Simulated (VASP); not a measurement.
# ZrO2: O into a neighbouring O vacancy, part 7 of 7

How hard is this move in ZrO2: O into a neighbouring O vacancy? Both ends are relaxed first, then a band of images between them. The start is a computed cell from the Materials Project.

VASP 6.6.1; PBEsol; plane waves and PAW (Zr_sv, O).

So far. Step 3 (Relax the start): The run ended after 29 ionic steps, 3.542 eV below its first step, once the forces on the free atoms met EDIFFG = -0.05. Step 4 (Relax the end): The run ended after 28 ionic steps, 3.775 eV below its first step, once the forces on the free atoms met EDIFFG = -0.05.

## Step 5: Nudged elastic band (continued)

Parts of OUTCAR (step 5):

```text
NELECT = 280

 ion  position               nearest neighbor table
   1  0.002  0.003  1.000-  23 2.12  24 2.16  20 2.17  17 2.17  21 2.22  26 2.23  30 2.36  27 2.36
                             2 3.49   7 3.53   4 3.53   8 3.57   5 3.57   6 3.58  10 3.58   9 3.58
   2  0.003  0.004  0.324-  22 2.07  18 2.09  15 2.09  21 2.11  24 2.15  31 2.42  28 2.43  25 2.74
                             1 3.49   4 3.50   7 3.50   8 3.55   5 3.55  11 3.59  11 3.59   3 3.62
   3  0.004  0.004  0.660-  26 2.13  29 2.13  32 2.13  19 2.17  16 2.17  22 2.27  23 2.59  25 2.60
                             8 3.56   5 3.56   9 3.57   6 3.57  12 3.58  12 3.58   6 3.60   9 3.60
   4  1.000  0.496  0.000-  23 2.13  29 2.15  24 2.16  20 2.19  14 2.20  18 2.24  33 2.32  27 2.35
                             2 3.50   1 3.53   7 3.56  12 3.56  10 3.57   5 3.59   6 3.59  11 3.60
   5  0.983  0.510  0.335-  25 1.95  34 2.10  27 2.10  28 2.11  21 2.15  18 2.15  19 2.16   8 3.39
                            11 3.45  12 3.54   2 3.55   3 3.56   6 3.57   1 3.57   4 3.59   2 3.62
   6  0.004  0.499  0.664-  35 2.15  13 2.17  20 2.17  26 2.21  29 2.21  19 2.25  28 2.26  22 2.27
                            11 3.54  10 3.54   9 3.55   3 3.57  12 3.57   5 3.57   1 3.58   4 3.59
   7  0.496  0.000  0.000-  23 2.13  32 2.15  24 2.16  17 2.19  14 2.20  15 2.24  33 2.32  30 2.36
                             2 3.50   1 3.53   4 3.56  12 3.56  10 3.57   9 3.59   8 3.59  10 3.60
   8  0.510  0.984  0.335-  25 1.95  34 2.10  30 2.10  31 2.11  21 2.15  15 2.15  16 2.16   5 3.39
                            11 3.45  12 3.54   2 3.55   3 3.56   9 3.57   1 3.57   7 3.59   2 3.62
   9  0.499  0.004  0.664-  35 2.15  13 2.17  17 2.17  26 2.20  32 2.21  16 2.25  31 2.26  22 2.27
                            11 3.54  10 3.54   6 3.55   3 3.57   8 3.57  12 3.57   1 3.58   7 3.59
  10  0.505  0.505  0.991-  30 2.09  27 2.09  33 2.14  17 2.20  20 2.20  14 2.21  35 2.22  12 3.50
                             9 3.54   6 3.54   7 3.57   4 3.57   1 3.58   1 3.58   4 3.60   7 3.60
  11  0.503  0.503  0.338-  28 2.07  31 2.07  34 2.08  33 2.10  13 2.25  18 2.25  15 2.25   5 3.45
                             8 3.45  12 3.53   9 3.54   6 3.54   2 3.59   2 3.59   4 3.60   7 3.60
  12  0.498  0.498  0.670-  13 2.11  14 2.12  16 2.17  19 2.17  35 2.23  34 2.27  29 2.32  32 2.32
                            10 3.50  11 3.53   8 3.54   5 3.54   7 3.56   4 3.56   6 3.57   9 3.57
  13  0.374  0.375  0.594-  12 2.11   6 2.17   9 2.17  11 2.25
[...]
34  0.625  0.626  0.411-  11 2.08   5 2.10   8 2.10  12 2.27
  35  0.636  0.637  0.738-   9 2.15   6 2.15  10 2.22  12 2.23

  tangential force (eV/A)        -0.753811
  left and right image   0.850670  0.851649 A

  tangential force (eV/A)        -0.752719
  left and right image   0.851747  0.852610 A

 E-fermi :   7.0890

 k-point     1 :       0.0000    0.0000    0.0000
  band No.  band energies     occupation
    ...
    136       6.2855      2.00000
    137       6.2914      2.00000
    138       6.4160      2.00000
    139       6.4249      2.00000
    140       6.7703      2.00000
    141      10.5112      0.00000
    142      10.6402      0.00000
    143      10.8039      0.00000
    144      10.8595      0.00000
    145      10.8992      0.00000
    ...

 POSITION                                       TOTAL-FORCE (eV/Angst)
 -----------------------------------------------------------------------------------
      7.61593      7.61295      0.07408         0.022770      0.022647      0.027667
      2.48720      2.48311      0.08747         0.018438      0.019813      0.081443
      5.12174      5.11716      0.00222        -0.089023     -0.088339      0.131443
      2.53145      5.08696      7.62477         0.000727     -0.026025      0.030990
      5.13558      7.53289      7.60675        -0.018922      0.012972     -0.009204
      7.55112      5.07554      2.60533         0.002149     -0.004554      0.017497
      0.02426      2.52869      2.55796        -0.025343      0.000931      0.028017
      7.53685      5.13097      7.60664         0.010267     -0.014916     -0.009581
      5.07907      7.54793      2.60537        -0.004644     -0.000449      0.018632
     10.02214     10.01787      5.24129         0.004005      0.008720      0.019795
      5.15176      5.14824      5.16768        -0.007939     -0.013484      0.051710
      7.61948      7.61533      5.08655         0.012725      0.011002      0.032035
      6.39391      6.39091      3.91954         0.041420      0.044054      0.043366
      8.82915      8.82346      3.92266        -0.036220     -0.036923      0.033608
      6.37105      3.79997      6.29450        -0.039660     -0.001982     -0.013630
      8.84027      6.35733      6.24117        -0.041857      0.079216      0.017045
     11.41087      8.80640      6.31779         0.043198     -0.051988     -0.007503
      3.80370      6.36619      6.29527        -0.004402     -0.039866     -0.013558
      6.36060      8.83541      6.24080         0.078880     -0.041746      0.016077
      8.81179     11.40867      6.31742        -0.050099      0.044205     -0.008029
      6.34854      6.34388      9.00688         0.005128      0.005375      0.026523
      8.81074      8.80413      9.20712        -0.079046     -0.081357     -0.093058
     11.48520     11.48307      8.90938         0.132046      0.131228     -0.013829
      1.26199      1.25911      1.41144         0.024912      0.024991      0.053140
[...]
-----------------------------------------------------------------------------------
    total drift:                                0.002306      0.015500      0.004634

  FREE ENERGIE OF THE ION-ELECTRON SYSTEM (eV)
  ---------------------------------------------------
  free  energy   TOTEN  =      -368.9993867153 eV

  energy  without entropy=     -368.9993867153  energy(sigma->0) =     -368.99938672

  tangential force (eV/A)        -0.743004
  left and right image   0.877506  0.877143 A

[... 6 parts as in an earlier step ...]

[... 7 further parts left out ...]
```

The path, image by image:

```csv
image,path (A),energy (eV),"O25: x, y, z (Å)"
0,0.000,0.0000,"3.859, 3.859, 1.487"
1,0.878,0.3309,"3.840, 3.836, 1.912"
2,1.755,0.7615,"3.802, 3.800, 2.529"
3,2.632,0.3299,"3.764, 3.763, 3.147"
4,3.509,-0.0001,"3.745, 3.741, 3.571"
```

Numbers from this step:

- electronic cycles: 204
- path length: 3.509 Å
- barrier: 0.7615 eV
- barrier in the reverse direction: 0.7616 eV
- barrier from a spline through the images: 0.7614 eV
- reaction energy: -1.47e-4 eV

What the program prints for this run, and its count of cycles, belong to image 1; the force that counts for the threshold is the band's, across the path.

## Step 6: What came out

```json
{
  "hop": "O into a neighbouring O vacancy",
  "barrier": "0.761 eV",
  "barrier in the reverse direction": "0.762 eV",
  "barrier from a spline through the images": "0.761 eV",
  "reaction energy": "-1.5e-4 eV",
  "path length": "3.51 Å"
}
```

The barrier is 0.76 eV forwards and 0.76 eV backwards. With an attempt frequency of 10¹³ per second, taken as a typical value, this barrier gives about 10^0 hops a second at 300 K. Both ends are alike and an image sits at the midpoint, which is the saddle if the path is symmetric. The band met its force threshold after 21 steps. Cell and mesh are small and were not tested. The band started on a straight line, so other routes may lie lower.

Measured cost of this study's runs, whether or not they are used above (VASP, PBEsol), all on 6 MPI ranks of Intel Xeon Platinum 8259CL at 2.50GHz (Skylake/Cascade Lake), shared host:

| run | formula | atoms | charge | k-mesh | cutoff | runs | wall time |
| --- | --- | --- | --- | --- | --- | --- | --- |
| cell relaxation | ZrO2 | 3 | 0 | 6×6×6 | 520 eV | 1 | 21 s |
| relaxation of atoms | Zr12O23 | 35 | +2 | 2×2×2 | 400 eV | 2 | 37 to 43 min each |
| nudged elastic band | Zr12O23 | 35 | +2 | 2×2×2 | 400 eV | 1 | 49 min |

[Lines on the potential files, build, host, timing and source positions are cut from VASP's logs without a mark.]

[Logs are printed without paths, hosts, clocks, repeated set-up lines and the standing remarks that a program may print on its own settings, such as how far it seeks lower states.]

[Hosts, paths, dates, database ids (printed as entryN), source tags and the programs' standing remarks are cut or masked in the printed files.]

[Runs that stopped without an error message from VASP are left out.]
